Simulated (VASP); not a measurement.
# CuAs2: equation of state with PBE

The system is CuAs2.

```
As Cu
1.0
    -3.08725    3.08725    2.64703
     3.08725   -3.08725    2.64703
     3.08725    3.08725   -2.64703
As Cu
4 2
Direct
  0.85217 0.35217 0.20435
  0.35217 0.14783 0.50000
  0.64783 0.85217 0.50000
  0.14783 0.64783 0.79565
  0.25000 0.25000 0.00000
  0.75000 0.75000 0.00000
```

The cell comes from a database or a generator and needn't be the stable form of this composition.

* Program: VASP 6.6.1
* Task: equation of state
* Functional: PBE
* Potentials or basis: VASP PAW PBE potentials, release 64 (As, Cu)
* Cutoff: 520 eV
* k mesh: 7 × 7 × 7
* Occupations: fermi-dirac, width 0.05 eV
* Spin: no spin polarisation
* Further INCAR settings: ALGO = Normal; EDIFF = 1e-07; NBANDS = 30

```json
{
 "Equilibrium volume": "16.95 Å³/atom",
 "Bulk modulus at fixed shape and positions": "96 GPa",
 "Pressure derivative of the bulk modulus": "4.6"
}
```

Energy against volume, from the lowest point:
```csv
volume (Å³/atom),energy (meV/atom)
15.810,25.82
16.147,12.16
16.483,3.74
16.819,0.00
17.156,0.44
17.492,4.63
17.829,12.16
```

All runs of the series together: 29 min on 1 thread of Intel(R) Xeon(R) Platinum 8375C CPU @ 2.90GHz (Ice Lake) (shared host).

Caveat: the cell was scaled at fixed shape and fractional positions, which overstates the stiffness of a crystal with free parameters, most of all of layers and chains.
